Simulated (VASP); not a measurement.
Crystal: Cs2AgSbBr6.

```
Cs Ag Sb Br
1.0
     0.00000    5.68925    5.68925
     5.68925    0.00000    5.68925
     5.68925    5.68925    0.00000
Cs Ag Sb Br
2 1 1 6
Direct
  0.75000 0.75000 0.75000
  0.25000 0.25000 0.25000
  0.50000 0.50000 0.50000
  0.00000 0.00000 0.00000
  0.75155 0.24845 0.24845
  0.24845 0.24845 0.75155
  0.24845 0.75155 0.75155
  0.24845 0.75155 0.24845
  0.75155 0.24845 0.75155
  0.75155 0.75155 0.24845
```

The cell comes from a database or a generator and needn't be the stable form of this composition.

```yaml
Program: VASP 6.6.1
Task: relaxation of cell and atoms
Functional: r2SCAN
Potentials_or_basis: VASP PAW PBE potentials, release 64 (Cs_sv, Ag, Sb, Br)
Cutoff: 600 eV
k_mesh: 4 × 4 × 4
Occupations: gaussian, width 0.03 eV
Spin: no spin polarisation
```

At the start: pressure -0.9 GPa; volume 36.83 Å³/atom.

**Question.** Where does the relaxation end?

**Answer.** Over 5 steps the energy falls by 3.9 meV/atom and the volume is 35.45 Å³/atom (-3.7 %); space group Fm-3m (No. 225, to 0.05 Å).

Step by step:
```csv
step,energy change (eV),largest force (eV/Å),pressure (GPa),volume (Å³)
1,0.0000,0.0226,-0.89,368.29
2,-0.0349,0.0768,-0.13,357.52
3,-0.0356,0.0920,-0.01,355.96
4,-0.0376,0.0577,0.00,355.41
5,-0.0389,0.0000,0.01,354.50
```

Final structure:
```
CELL_PARAMETERS angstrom
0.00000 5.61730 5.61730
5.61730 0.00000 5.61730
5.61730 5.61730 0.00000
ATOMIC_POSITIONS crystal
Cs 0.75000 0.75000 0.75000
Cs 0.25000 0.25000 0.25000
Ag 0.50000 0.50000 0.50000
Sb 0.00000 0.00000 0.00000
Br 0.75059 0.24941 0.24941
Br 0.24941 0.24941 0.75059
Br 0.24941 0.75059 0.75059
Br 0.24941 0.75059 0.24941
Br 0.75059 0.24941 0.75059
Br 0.75059 0.75059 0.24941
```

Caveat: the PAW data sets were made with another functional, which shifts forces and pressure a little.

Time and hardware: the r2SCAN cell relaxation behind this (10 atoms in its input) took 26 min (wall time) on 2 MPI ranks of Intel Xeon 6975P-C (Granite Rapids). The command was `mpirun -np 2 vasp_std > vasp.out`. The host was shared with other jobs, which can slow a run.
